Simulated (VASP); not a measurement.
# LaAg (Pm-3m) in VASP: settings compared

Aim: see how the results for LaAg move with the level of theory and the settings. Levels: PBEsol+D3(BJ), r2SCAN, r2SCAN+D4. Tasks: relaxation of cell and atoms.

Everything below comes from runs of VASP 6.6.1. Logs are shortened: lines on timing, memory, paths and dates and some standing lists are left out, and cuts for length are marked.

## Step 1: The cell of the first run

The structure is cubic, space group Pm-3m (No. 221). The conventional cell has a = 3.760 Å, b = 3.760 Å, c = 3.760 Å, α = 90.00°, β = 90.00°, γ = 90.00°. La (site symmetry m-3m) has 8 Ag at 3.26 Å and 6 La at 3.76 Å within 4.3 Å. Within 4.3 Å of Ag (site symmetry m-3m) lie 8 La at 3.26 Å and 6 Ag at 3.76 Å.

## Step 2: Relaxation of cell and atoms, PBEsol+D3(BJ)

Input file INCAR:

```
SYSTEM = LaAg
  ALGO = Normal
  EDIFF = 1E-6
  EDIFFG = -0.03
  ENCUT = 600
  GGA = PS
  IBRION = 2
  ISIF = 3
  ISMEAR = -1
  IVDW = 12
  LASPH = .TRUE.
  LCHARG = .FALSE.
  LREAL = .FALSE.
  LWAVE = .FALSE.
  NELM = 60
  NSW = 80
  PREC = Accurate
  SIGMA = 0.1
```

Input file KPOINTS:

```
k-points
0
G
  9 9 9
  0 0 0
```

Input file POSCAR:

```
LaAg
1.0
    3.7600000000      0.0000000000      0.0000000000
    0.0000000000      3.7600000000      0.0000000000
    0.0000000000      0.0000000000      3.7600000000
La Ag
1 1
Direct
    0.5000000000      0.5000000000      0.5000000000
    0.0000000000      0.0000000000      0.0000000000
```

Potentials or basis: VASP PAW PBE potentials, release 64 (La, Ag).

Launch:

```sh
cat potpaw_PBE.64/La/POTCAR potpaw_PBE.64/Ag/POTCAR > POTCAR
mpirun -np 1 vasp_std > vasp.out
```

OUTCAR:

```text
SYSTEM = LaAg
   EDIFF = 1E-6
   EDIFFG = -0.03
   ENCUT = 600
   GGA = PS
   IBRION = 2
   ISIF = 3
   ISMEAR = -1
   IVDW = 12
   LASPH = .TRUE.
   LREAL = .FALSE.
   NELM = 60
   NSW = 80
   PREC = Accurate
 IVDW          = 12

 ion  position               nearest neighbor table
   1  0.500  0.500  0.500-   2 3.26   2 3.26   2 3.26   2 3.26   2 3.26   2 3.26   2 3.26   2 3.26

   2  0.000  0.000  0.000-   1 3.26   1 3.26   1 3.26   1 3.26   1 3.26   1 3.26   1 3.26   1 3.26

  LATTYP: Found a simple cubic cell.
 ALAT       =     3.7600000000

  Lattice vectors:

 A1 = (   3.7600000000,   0.0000000000,   0.0000000000)
 A2 = (   0.0000000000,   3.7600000000,   0.0000000000)
 A3 = (   0.0000000000,   0.0000000000,   3.7600000000)

Analysis of symmetry for initial positions (statically):
=====================================================================
 Subroutine PRICEL returns:
 Original cell was already a primitive cell.

 Routine SETGRP: Setting up the symmetry group for a
 simple cubic supercell.

 Subroutine GETGRP returns: Found 48 space group operations
 (whereof 48 operations were pure point group operations)
 out of a pool of 48 trial point group operations.

The static configuration has the point symmetry O_h .

Analysis of symmetry for dynamics (positions and initial velocities):
=====================================================================
 Subroutine PRICEL returns:
 Original cell was already a primitive cell.

 Routine SETGRP: Setting up the symmetry group for a
 simple cubic supercell.

 Subroutine GETGRP returns: Found 48 space group operations
 (whereof 48 operations were pure point group operations)
 out of a pool of 48 trial point group operations.

The dynamic configuration has the point symmetry O_h .

 Subroutine INISYM returns: Found 48 space group operations
 (whereof 48 operations are pure point group operations),
 and found     1 'primitive' translations

----------------------------------------------------------------------------------------

                                     Primitive cell

  volume of cell :      53.1574

  direct lattice vectors                    reciprocal lattice vectors
     3.760000000  0.000000000  0.000000000     0.265957447  0.000000000  0.000000000
     0.000000000  3.760000000  0.000000000     0.000000000  0.265957447  0.000000000
     0.000000000  0.000000000  3.760000000     0.000000000  0.000000000  0.265957447

  length of vectors
     3.760000000  3.760000000  3.760000000     0.265957447  0.265957447  0.265957447

  position of ions in fractional coordinates (direct lattice)
     0.500000000  0.500000000  0.500000000
     0.000000000  0.000000000  0.000000000

  ion indices of the primitive-cell ions
   primitive index   ion index
                 1           1
                 2           2

----------------------------------------------------------------------------------------

 KPOINTS: k-points

Automatic generation of k-mesh.
 Grid dimensions read from file:
 generate k-points for:    9    9    9

 Generating k-lattice:

  Cartesian coordinates                     Fractional coordinates (reciprocal lattice)
     0.029550827  0.000000000  0.000000000     0.111111111  0.000000000  0.000000000
     0.000000000  0.029550827  0.000000000     0.000000000  0.111111111  0.000000000
     0.000000000  0.000000000  0.029550827     0.000000000  0.000000000  0.111111111

  Length of vectors
     0.029550827  0.029550827  0.029550827

  Shift w.r.t. Gamma in fractional coordinates (k-lattice)
     0.000000000  0.000000000  0.000000000

 Subroutine IBZKPT returns following result:
 ===========================================

 Found     35 irreducible k-points:

 Following reciprocal coordinates:
            Coordinates               Weight
  0.000000  0.000000  0.000000      1.000000
  0.111111  0.000000  0.000000      6.000000
  0.222222  0.000000  0.000000      6.000000
  0.333333  0.000000  0.000000      6.000000
  0.444444  0.000000  0.000000      6.000000
  0.111111  0.111111  0.000000     12.000000
[... 16 lines left out ...]
  0.333333  0.333333  0.111111     24.000000
  0.444444  0.333333  0.111111     48.000000
 [... further k-points ...]
   k-points           NKPTS =     35   k-points in BZ     NKDIM =     35   number of bands    NBANDS=     15
   number of dos      NEDOS =    301   number of ions     NIONS =      2
   total plane-waves  NPLWV =  27000
   dimension x,y,z NGX =    30 NGY =   30 NGZ =   30
   dimension x,y,z NGXF=    60 NGYF=   60 NGZF=   60
   ions per type =               1   1
   NGX,Y,Z   is equivalent  to a cutoff of  13.26, 13.26, 13.26 a.u.
   NGXF,Y,Z  is equivalent  to a cutoff of  26.53, 26.53, 26.53 a.u.
 SYSTEM =  LaAg
   PREC   = accura    normal or accurate (medium, high low for compatibility)
   ISTART =      0    job   : 0-new  1-cont  2-samecut
   ICHARG =      2    charge: 1-file 2-atom 10-const
   ISPIN  =      1    spin polarized calculation?
   LNONCOLLINEAR =      F non collinear calculations
   LSORBIT =      F    spin-orbit coupling
   LASPH  =      T    aspherical Exc in radial PAW
   ENCUT  =  600.0 eV  44.10 Ry    6.64 a.u.   7.51  7.51  7.51*2*pi/ulx,y,z
   NELM   =     60;   NELMIN=  2; NELMDL= -5     # of ELM steps
   EDIFF  = 0.1E-05   stopping-criterion for ELM
   LREAL  =      F    real-space projection
   EDIFFG = -.3E-01   stopping-criterion for IOM
   NSW    =     80    number of steps for IOM
   IBRION =      2    ionic relax: 0-MD 1-quasi-New 2-CG
   NFREE  =      1    steps in history (QN), initial steepest desc. (CG)
   ISIF   =      3    stress and relaxation
   ISYM   =      2    0-nonsym 1-usesym 2-fastsym
   POTIM  = 0.5000    time-step for ionic-motion
   TEBEG  =    0.0;   TEEND  =   0.0 temperature during run
   PSTRESS=    0.0 pullay stress
   NELECT =      22.0000    total number of electrons
   NUPDOWN=      -1.0000    fix difference up-down
   EMIN   =  10.00;   EMAX   =-10.00  energy-range for DOS
   EFERMI =   0.00;   METHOD = LEGACY
   ISMEAR =    -1;   SIGMA  =   0.10  broadening in eV -4-tet -1-fermi 0-gaus
   EFERMI_NEDOS =   21; number of points for ismear=-14 and -15
   IALGO  =     38    algorithm
   IMIX   =      4    mixing-type and parameters
     AMIX     =   0.40;   BMIX     =  1.00
     AMIX_MAG =   1.60;   BMIX_MAG =  1.00
  volume/ion in A,a.u.               =      26.58       179.36
  Fermi-wavevector in a.u.,A,eV,Ry     =   1.220004  2.305473 20.251040  1.488409
  Thomas-Fermi vector in A             =   2.355236
   LORBIT       =      0    0 simple, 1 ext, 2 COOP (PROOUT), +10 PAW based schemes
   GGA     = PS    functional components
   LHFCALC =     F    Hartree Fock is set to
   AEXX    =    0.0000 exact exchange contribution
   IVDW    =    12    specifies the selected vdW correction
   LEPSILON=     F    determine dielectric tensor
   LRPA    =     F    only Hartree local field effects (RPA)
 conjugate gradient relaxation of ions
 non-spin polarized calculation
  energy-cutoff  :      600.00
  volume of cell :       53.16
 maximum number of plane-waves:      1800
 NGX is ok and might be reduce to    30
   NGX = 15   NGY = 15   NGZ = 15

--------------------------------------- Ionic step        1  -------------------------------------------

 number of electron      21.9999999 magnetization

 Free energy of the ion-electron system (eV)
  ---------------------------------------------------
  ext. energy  EPLUGINS =         0.00000000
  ---------------------------------------------------
  free energy    TOTEN  =        -9.14048278 eV

  energy without entropy =       -9.07639554  energy(sigma->0) =       -9.10843916

------------------------ aborting loop because EDIFF is reached ----------------------------------------

 Edisp (eV)   -1.02935

 E8    (eV) :    -0.7545

  FORCE on cell =-STRESS in cart. coord.  units (eV):
  Direction    XX          YY          ZZ          XY          YZ          ZX
  --------------------------------------------------------------------------------------
  -------------------------------------------------------------------------------------
  Total      -1.21394    -1.21394    -1.21394     0.00000     0.00000     0.00000
  in kB     -36.58839   -36.58839   -36.58839     0.00000     0.00000     0.00000
  external pressure =      -36.59 kB  Pullay stress =        0.00 kB
[... 61 lines left out ...]
  energy  without entropy=      -10.1352891615  energy(sigma->0) =      -10.16807451

--------------------------------------- Ionic step        3  -------------------------------------------

 number of electron      22.0000005 magnetization

 Free energy of the ion-electron system (eV)
  ---------------------------------------------------
  ext. energy  EPLUGINS =         0.00000000
  ---------------------------------------------------
  free energy    TOTEN  =        -9.10934253 eV

  energy without entropy =       -9.04453127  energy(sigma->0) =       -9.07693690

 E-fermi :   8.9559     XC(G=0): -10.9561

 val. band max:        8.9391854074   @ k =   0.4444   0.2222   0.2222
 cond. band min:       8.9869303172   @ k =   0.4444   0.1111   0.0000
 fundamental gap:      0.0477449098
 Fermi energy:         8.9559080549

 k-point     1 :       0.0000    0.0000    0.0000
  band No.  band energies     occupation
      1     -23.8983      2.00000
      2      -7.1994      2.00000
      3      -7.1994      2.00000
      4      -7.1994      2.00000
      5       3.3580      2.00000
      6       3.3580      2.00000
      7       3.5349      2.00000
      8       4.1206      2.00000
      9       4.1206      2.00000
     10       4.1206      2.00000
     11       9.1656      0.21870
     12       9.1656      0.21870
     13      10.8542      0.00000
     14      10.8542      0.00000
     15      10.8542      0.00000
[... 397 lines left out ...]
 k-point    24 :       0.4444    0.3333    0.1111
  band No.  band energies     occupation
      1     -23.7449      2.00000
      2      -8.0069      2.00000
      3      -7.7863      2.00000
      4      -7.1601      2.00000
      5       3.6460      2.00000
      6       3.6804      2.00000
      7       3.8698      2.00000
      8       3.9421      2.00000
      9       4.4055      2.00000
     10       6.3692      2.00000
     11       8.7330      1.80563
     12       9.5958      0.00332
     13      10.3188      0.00000
     14      10.7593      0.00000
     15      10.8577      0.00000

 [... further k-points ...]

------------------------ aborting loop because EDIFF is reached ----------------------------------------

 Edisp (eV)   -1.09902

 E8    (eV) :    -0.8060

  FORCE on cell =-STRESS in cart. coord.  units (eV):
  Direction    XX          YY          ZZ          XY          YZ          ZX
  --------------------------------------------------------------------------------------
  -------------------------------------------------------------------------------------
  Total      -0.00201    -0.00201    -0.00201    -0.00000    -0.00000    -0.00000
  in kB      -0.06449    -0.06449    -0.06449    -0.00000    -0.00000    -0.00000
  external pressure =       -0.06 kB  Pullay stress =        0.00 kB
[... 17 lines left out ...]
  FREE ENERGIE OF THE ION-ELECTRON SYSTEM (eV)
  ---------------------------------------------------
  free  energy   TOTEN  =       -10.2083617334 eV

  energy  without entropy=      -10.1435504762  energy(sigma->0) =      -10.17595610

 reached required accuracy - stopping structural energy minimisation
```

Run time: 2.5 min. Hardware: 1 thread of Intel Xeon 8259CL, shared host; peak memory 0.22 GiB.

What came out:

```yaml
Free_energy: -10.2084 eV
Relaxed_volume: 24.97 Å³/atom
Relaxed_cell: a = 3.683 Å, b = 3.683 Å, c = 3.683 Å, α = 90.00°, β = 90.00°, γ = 90.00°
Space_group_after_relaxing_to_0.1_Å: Pm-3m (No. 221)
Energy_gained_by_relaxing: 19.3 meV/atom
Ionic_steps: 3
Pressure_after_relaxing: 0.0 GPa
Band_gap_on_the_k_mesh: zero (bands 11 and 12 overlap by 2.39 eV)
Dispersion_energy_per_atom: -0.550 eV
```

The path:
```tsv
step	energy change (eV)	largest force (eV/Å)	pressure (GPa)	volume (Å³)
1	0.0000	0.0000	-3.66	53.16
2	-0.0310	0.0000	1.88	48.62
3	-0.0385	0.0000	-0.01	49.94
```

Final structure:
```xyz
2
Lattice="3.6827 0.0000 0.0000 0.0000 3.6827 0.0000 0.0000 0.0000 3.6827" Properties=species:S:1:pos:R:3 pbc="T T T"
La    1.8413    1.8413    1.8413
Ag    0.0000    0.0000    0.0000
```

Caveat: the PAW data sets were made with another functional, which shifts forces and pressure a little; spin-orbit coupling is left out, which moves the levels of the heavy elements.

[end of part 1 of 2]

The gap in the log of VASP goes by the Fermi energy; the results here count the filled bands.